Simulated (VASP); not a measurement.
# AgB: a set of VASP runs, part 3 of 4

How do the results for AgB move with the method? The cell is invented: other elements were put on sites of a known structure type. It may not be a known or stable phase.

VASP 6.6.1, plane waves and PAW; the level of theory is named at each step.

Still holding for the runs below: The k-mesh is coarse for a metal.

So far, pressure (GPa): step 2 (relaxation of the start cell, PBE) -0.0581; step 3 (second relaxation, PBE) 0.0421; step 4 (reference run, PBE) -0.00159; step 5 (volume scan with r2SCAN + D4, r2SCAN with D4) 6.21; step 6 (volume scan with r2SCAN + D4 (run 2), r2SCAN with D4) 2.59.

The database entry behind the starting cell differs from later determinations by our own check (about 0.35 % long), so it need not match the best structure at ambient conditions.

## 7. Volume scan with r2SCAN + D4 (run 3)

Level of this step: r2SCAN with D4, spin-polarised from a ferromagnetic start; plane waves and PAW (Ag, B); invented cell (VASP).

Input file INCAR:

```
SYSTEM = AgB
PREC = Accurate
ENCUT = 420
EDIFF = 1E-06
NELM = 100
ISMEAR = 0
SIGMA = 0.05
LREAL = .FALSE.
ALGO = Normal
METAGGA = R2SCAN
IVDW = 13
VDW_S6 = 1
VDW_S8 = 0.6018749
VDW_A1 = 0.51559235
VDW_A2 = 5.77342911
LASPH = .TRUE.
ISPIN = 2
MAGMOM = 0.5 0
LMAXMIX = 4
LORBIT = 11
LWAVE = .FALSE.
LCHARG = .FALSE.
ISIF = 2
```

Input file POSCAR:

```
AgB
1.0
    2.8779478569      0.0000000000      0.0000000000
    0.0000000000      2.8779478569      0.0000000000
    0.0000000000      0.0000000000      2.8779478569
Ag B
1 1
Direct
    0.0000000000      0.0000000000      0.0000000000
    0.5000000000      0.5000000000      0.5000000000
```

Input file KPOINTS:

```
Automatic mesh
0
Gamma
8 8 8
0 0 0
```

Potentials, in the order of the species: Ag and B (PBE family, release 64).

The run is started by

```
> mpirun -np 1 vasp_std
```

The program printed:

```text
[... set-up lines as in an earlier step ...]
 entering main loop
       N       E                     dE             d eps       ncg     rms          rms(c)
DAV:   1     0.292924594939E+02    0.29292E+02   -0.60694E+03  1620   0.982E+02
DAV:   2    -0.294122072749E+02   -0.58705E+02   -0.55399E+02  1674   0.214E+02
DAV:   3    -0.304491631032E+02   -0.10370E+01   -0.10325E+01  1731   0.301E+01
DAV:   4    -0.304532707997E+02   -0.41077E-02   -0.41071E-02  1753   0.201E+00
[...]
DAV:  12    -0.257709011758E+02   -0.15416E-04   -0.20199E-05  1705   0.530E-02    0.311E-02
DAV:  13    -0.257708940791E+02    0.70967E-05   -0.32360E-05  1666   0.674E-02    0.671E-03
DAV:  14    -0.257708932597E+02    0.81942E-06   -0.43470E-06  1590   0.241E-02
   1 F= -.26116657E+02 E0= -.26115765E+02  d E =-.178400E-02  mag=    -0.0000
```

Elapsed: 1.8 min, on 1 MPI rank of AMD EPYC 7R43, shared host; peak memory 0.1 GiB.

Parts of OUTCAR (step 7):

```text
  Edisp (eV):   -0.34576

  Total      -0.09506    -0.09506    -0.09506    -0.00000    -0.00000    -0.00000
  in kB      -6.38933    -6.38933    -6.38933    -0.00000    -0.00000    -0.00000
  external pressure =       -6.39 kB  Pullay stress =        0.00 kB

 POSITION                                       TOTAL-FORCE (eV/Angst)
 -----------------------------------------------------------------------------------
      0.00000      0.00000      0.00000         0.000000      0.000000      0.000000
      1.43897      1.43897      1.43897         0.000000      0.000000      0.000000
 -----------------------------------------------------------------------------------
    total drift:                               -0.000000      0.000000     -0.000000

  FREE ENERGIE OF THE ION-ELECTRON SYSTEM (eV)
  ---------------------------------------------------
  free  energy   TOTEN  =       -26.1166568049 eV

  energy  without entropy=      -26.1148728083  energy(sigma->0) =      -26.11576481

 magnetization (x)
# of ion       s       p       d       tot
------------------------------------------
    1        0.000   0.000   0.000   0.000
    2        0.000   0.000   0.000   0.000
--------------------------------------------------
tot          0.000   0.000   0.000   0.000

[... 1 part as in an earlier step ...]

[... 2 further parts left out ...]
[key lines of the parts left out:]
E-fermi :   8.9384
```

The pressure falls from 2.59 to -0.64 GPa, so it vanishes between these two volumes.

## 8. Volume scan with r2SCAN + D4 (run 4)

INCAR is that of step 7.

Input file POSCAR:

```
AgB
1.0
    2.8973940404      0.0000000000      0.0000000000
    0.0000000000      2.8973940404      0.0000000000
    0.0000000000      0.0000000000      2.8973940404
Ag B
1 1
Direct
    0.0000000000      0.0000000000      0.0000000000
    0.5000000000      0.5000000000      0.5000000000
```

KPOINTS is that of step 7.

The run is started by

```
> mpirun -np 1 vasp_std
```

The program printed:

```text
[... set-up lines as in an earlier step ...]
 entering main loop
       N       E                     dE             d eps       ncg     rms          rms(c)
DAV:   1     0.287218882265E+02    0.28722E+02   -0.61346E+03  1636   0.989E+02
DAV:   2    -0.294595001157E+02   -0.58181E+02   -0.55341E+02  1681   0.213E+02
DAV:   3    -0.304336724667E+02   -0.97417E+00   -0.96674E+00  1766   0.291E+01
DAV:   4    -0.304372254215E+02   -0.35530E-02   -0.35522E-02  1693   0.189E+00
[...]
DAV:  12    -0.257720951513E+02   -0.15993E-04   -0.19595E-05  1729   0.519E-02    0.318E-02
DAV:  13    -0.257720881959E+02    0.69554E-05   -0.41844E-05  1648   0.760E-02    0.545E-03
DAV:  14    -0.257720879352E+02    0.26072E-06   -0.35322E-06  1516   0.213E-02
   1 F= -.26110587E+02 E0= -.26109763E+02  d E =-.164828E-02  mag=     0.0000
```

It took 1.9 min on 1 MPI rank; peak memory 0.11 GiB.

OUTCAR, selected parts (step 8):

```text
  Edisp (eV):   -0.33850

  Total      -0.53642    -0.53642    -0.53642    -0.00000     0.00000    -0.00000
  in kB     -35.33373   -35.33373   -35.33373    -0.00000     0.00000    -0.00000
  external pressure =      -35.33 kB  Pullay stress =        0.00 kB

  FREE ENERGIE OF THE ION-ELECTRON SYSTEM (eV)
  ---------------------------------------------------
  free  energy   TOTEN  =       -26.1105867521 eV

  energy  without entropy=      -26.1089384717  energy(sigma->0) =      -26.10976261

[... 4 parts as in an earlier step ...]

[... 1 further part left out ...]
[key lines of the parts left out:]
E-fermi :   8.6627
```

The pressure falls from -0.64 to -3.53 GPa.

The run ends at a pressure of -3.53 GPa.

## 9. Volume scan with r2SCAN + D4 (run 5)

INCAR is that of step 8.

Input file POSCAR:

```
AgB
1.0
    2.9165826396      0.0000000000      0.0000000000
    0.0000000000      2.9165826396      0.0000000000
    0.0000000000      0.0000000000      2.9165826396
Ag B
1 1
Direct
    0.0000000000      0.0000000000      0.0000000000
    0.5000000000      0.5000000000      0.5000000000
```

KPOINTS is that of step 8.

The run is started by

```
> mpirun -np 1 vasp_std
```

The program printed:

```text
[... set-up lines as in an earlier step ...]
 entering main loop
       N       E                     dE             d eps       ncg     rms          rms(c)
DAV:   1     0.271798656015E+02    0.27180E+02   -0.60401E+03  1636   0.978E+02
DAV:   2    -0.294113235984E+02   -0.56591E+02   -0.53494E+02  1691   0.210E+02
DAV:   3    -0.304099040978E+02   -0.99858E+00   -0.99195E+00  1762   0.290E+01
DAV:   4    -0.304137840489E+02   -0.38800E-02   -0.38795E-02  1708   0.195E+00
[...]
DAV:  13    -0.257651805135E+02    0.34762E-05   -0.92267E-05  1655   0.944E-02    0.844E-03
DAV:  14    -0.257651864091E+02   -0.58956E-05   -0.75580E-06  1696   0.261E-02    0.653E-03
DAV:  15    -0.257651873434E+02   -0.93431E-06   -0.12078E-06  1469   0.792E-03
   1 F= -.26096630E+02 E0= -.26095478E+02  d E =-.230524E-02  mag=     0.0116
```

The job ended after 2.2 min (1 MPI rank; peak memory 0.1 GiB).

From OUTCAR (step 9):

```text
  Edisp (eV):   -0.33144

  Total      -0.88408    -0.88408    -0.88408     0.00000    -0.00000     0.00000
  in kB     -57.09271   -57.09271   -57.09271     0.00000    -0.00000     0.00000
  external pressure =      -57.09 kB  Pullay stress =        0.00 kB

 POSITION                                       TOTAL-FORCE (eV/Angst)
 -----------------------------------------------------------------------------------
      0.00000      0.00000      0.00000         0.000000      0.000000      0.000000
      1.45829      1.45829      1.45829         0.000000      0.000000      0.000000
 -----------------------------------------------------------------------------------
    total drift:                               -0.000000      0.000000     -0.000000

  FREE ENERGIE OF THE ION-ELECTRON SYSTEM (eV)
  ---------------------------------------------------
  free  energy   TOTEN  =       -26.0966302499 eV

  energy  without entropy=      -26.0943250094  energy(sigma->0) =      -26.09547763

 magnetization (x)
# of ion       s       p       d       tot
------------------------------------------
    1        0.000   0.001   0.003   0.003
    2        0.003   0.003   0.000   0.006
--------------------------------------------------
tot          0.003   0.004   0.003   0.009

[... 1 part as in an earlier step ...]

[... 2 further parts left out ...]
[key lines of the parts left out:]
E-fermi :   8.3861
```

The pressure falls from -3.53 to -5.71 GPa.

The run ends at a pressure of -5.71 GPa.

## 10. Volume scan with r2SCAN + D4 (run 6)

INCAR is that of step 9.

Input file POSCAR:

```
AgB
1.0
    2.9355220186      0.0000000000      0.0000000000
    0.0000000000      2.9355220186      0.0000000000
    0.0000000000      0.0000000000      2.9355220186
Ag B
1 1
Direct
    0.0000000000      0.0000000000      0.0000000000
    0.5000000000      0.5000000000      0.5000000000
```

KPOINTS is that of step 9.

The run is started by

```
> mpirun -np 1 vasp_std
```

The program printed:

```text
[... set-up lines as in an earlier step ...]
 entering main loop
       N       E                     dE             d eps       ncg     rms          rms(c)
DAV:   1     0.258353019318E+02    0.25835E+02   -0.60343E+03  1620   0.983E+02
DAV:   2    -0.294331789323E+02   -0.55268E+02   -0.52305E+02  1690   0.206E+02
DAV:   3    -0.303798718889E+02   -0.94669E+00   -0.94165E+00  1752   0.281E+01
DAV:   4    -0.303837624467E+02   -0.38906E-02   -0.38897E-02  1708   0.192E+00
[...]
DAV:  17    -0.257532481516E+02   -0.13744E-04   -0.35731E-05  1605   0.592E-02    0.272E-03
DAV:  18    -0.257532510588E+02   -0.29072E-05   -0.21892E-06  1583   0.162E-02    0.164E-03
DAV:  19    -0.257532509919E+02    0.66859E-07   -0.65058E-07   847   0.655E-03
   1 F= -.26077806E+02 E0= -.26076932E+02  d E =-.174707E-02  mag=     0.1460
```

Wall time 2.3 min (1 MPI rank); peak memory 0.09 GiB.

From OUTCAR (step 10):

```text
  Edisp (eV):   -0.32455

  Total      -1.07109    -1.07109    -1.07109     0.00000    -0.00000    -0.00000
  in kB     -67.83915   -67.83915   -67.83915     0.00000    -0.00000    -0.00000
  external pressure =      -67.84 kB  Pullay stress =        0.00 kB

 POSITION                                       TOTAL-FORCE (eV/Angst)
 -----------------------------------------------------------------------------------
      0.00000      0.00000      0.00000         0.000000      0.000000      0.000000
      1.46776      1.46776      1.46776         0.000000      0.000000      0.000000
 -----------------------------------------------------------------------------------
    total drift:                               -0.000000      0.000000     -0.000000

  FREE ENERGIE OF THE ION-ELECTRON SYSTEM (eV)
  ---------------------------------------------------
  free  energy   TOTEN  =       -26.0778057831 eV

  energy  without entropy=      -26.0760587154  energy(sigma->0) =      -26.07693225

 magnetization (x)
# of ion       s       p       d       tot
------------------------------------------
    1        0.000   0.005   0.025   0.030
    2        0.039   0.035   0.000   0.075
--------------------------------------------------
tot          0.039   0.040   0.025   0.105

[... 1 part as in an earlier step ...]

[... 2 further parts left out ...]
[key lines of the parts left out:]
E-fermi :   8.0717
```

Spin moment in the PAW sphere by atom:

```tsv
atom	spin moment in the PAW sphere (μB)
Ag1	0.0300
B2	0.0750
```

The pressure falls from -5.71 to -6.78 GPa.

The run ends at a pressure of -6.78 GPa.

## 11. Volume scan with r2SCAN + D4 (run 7)

A prediction first. A parabola through the 6 pressures of evenly scaled cells so far, P = -3.42 -116.2 t +670 t² GPa with t = ln(V/V₁) and V₁ the volume at scale 1, gives -7.92 GPa at t = +0.0583.

INCAR is that of step 10.

Input file POSCAR:

```
AgB
1.0
    2.9542201152      0.0000000000      0.0000000000
    0.0000000000      2.9542201152      0.0000000000
    0.0000000000      0.0000000000      2.9542201152
Ag B
1 1
Direct
    0.0000000000      0.0000000000      0.0000000000
    0.5000000000      0.5000000000      0.5000000000
```

KPOINTS is that of step 10.

The run is started by

```
> mpirun -np 1 vasp_std
```

The program printed:

```text
[... set-up lines as in an earlier step ...]
 entering main loop
       N       E                     dE             d eps       ncg     rms          rms(c)
DAV:   1     0.294004581478E+02    0.29400E+02   -0.60112E+03  1572   0.977E+02
DAV:   2    -0.292664792031E+02   -0.58667E+02   -0.55248E+02  1660   0.210E+02
DAV:   3    -0.303439001202E+02   -0.10774E+01   -0.10701E+01  1773   0.300E+01
DAV:   4    -0.303483337828E+02   -0.44337E-02   -0.44327E-02  1693   0.203E+00
[...]
DAV:  13    -0.257372063786E+02    0.31350E-05   -0.64977E-05  1723   0.843E-02    0.723E-03
DAV:  14    -0.257372100213E+02   -0.36427E-05   -0.59118E-06  1687   0.251E-02    0.472E-03
DAV:  15    -0.257372104678E+02   -0.44644E-06   -0.52352E-07   884   0.808E-03
   1 F= -.26055104E+02 E0= -.26054196E+02  d E =-.181576E-02  mag=     0.1836
```

It took 1.8 min on 1 MPI rank; peak memory 0.1 GiB.

OUTCAR, selected parts (step 11):

```text
  Edisp (eV):   -0.31789

  Total      -1.33552    -1.33552    -1.33552     0.00000     0.00000    -0.00000
  in kB     -82.99103   -82.99103   -82.99103     0.00000     0.00000    -0.00000
  external pressure =      -82.99 kB  Pullay stress =        0.00 kB

 POSITION                                       TOTAL-FORCE (eV/Angst)
 -----------------------------------------------------------------------------------
      0.00000      0.00000      0.00000         0.000000      0.000000      0.000000
      1.47711      1.47711      1.47711         0.000000      0.000000      0.000000
 -----------------------------------------------------------------------------------
    total drift:                               -0.000000      0.000000     -0.000000

  FREE ENERGIE OF THE ION-ELECTRON SYSTEM (eV)
  ---------------------------------------------------
  free  energy   TOTEN  =       -26.0551035747 eV

  energy  without entropy=      -26.0532878114  energy(sigma->0) =      -26.05419569

 magnetization (x)
# of ion       s       p       d       tot
------------------------------------------
    1       -0.000   0.006   0.034   0.040
    2        0.047   0.044   0.000   0.091
--------------------------------------------------
tot          0.047   0.050   0.034   0.132

[... 1 part as in an earlier step ...]

[... 2 further parts left out ...]
[key lines of the parts left out:]
E-fermi :   7.8036
```

The pressure falls from -6.78 to -8.30 GPa. The parabola predicted -7.92 GPa, +0.38 GPa off.

## 12. Comparing the runs

Times are for 1 MPI rank of AMD EPYC 7R43, shared host. The runs compared:

```tsv
no.	volume scale	energy above the lowest point (meV/atom)	pressure (GPa)	time	memory (GiB)
1	0.94	8.66	6.207	2.3 min	0.11
2	0.96	1.69	2.585	2.1 min	0.1
3	0.98	0	-0.6389	1.8 min	0.1
4	1	3	-3.533	1.9 min	0.11
5	1.02	10.14	-5.709	2.2 min	0.1
6	1.04	19.42	-6.784	2.3 min	0.09
7	1.06	30.78	-8.299	1.8 min	0.1
```

## 13. Fit for r2SCAN + D4

This step: Birch-Murnaghan fit, r2SCAN with D4; plane waves and PAW; invented cell (VASP 6.6.1).

Derived from the runs above.

The fit is poor or the pressure derivative of its modulus unusual (most solids lie near 4 to 5), which can come from the mesh or from a state that changes along the scan.

Numbers from this step:

| Quantity | Value |
| --- | --- |
| pressure derivative of the bulk modulus | 10.54 |
| r.m.s. error of the fit | 1.37e-4 eV/atom |
| minimum inside the sampled range | yes |
| bulk modulus | 155.2 GPa |
| equilibrium volume of the fit | 11.86 Å³/atom |

Table of energy above the fitted minimum by volume:

```tsv
volume (Å³/atom)	energy above the fitted minimum (eV/atom)
11.432	0.00872
11.675	0.00174
11.918	5.2e-5
12.162	0.00305
12.405	0.0102
12.648	0.0195
12.891	0.0308
```

[end of part 3 of 4]

[Lines on the potential files, build, host, timing and source positions are cut from VASP's logs without a mark.]

[Logs are printed without paths, hosts, clocks, repeated set-up lines and the standing remarks that a program may print on its own settings, such as how far it seeks lower states.]

[Hosts, paths, dates, database ids (printed as entryN), source tags and the programs' standing remarks are cut or masked in the printed files.]

[A measured line is paired with the nearest computed mode of its activity, which favours agreement.]

[In band tables of VASP the shares of atoms and orbitals are scaled to a sum of 1 inside the atoms' spheres.]
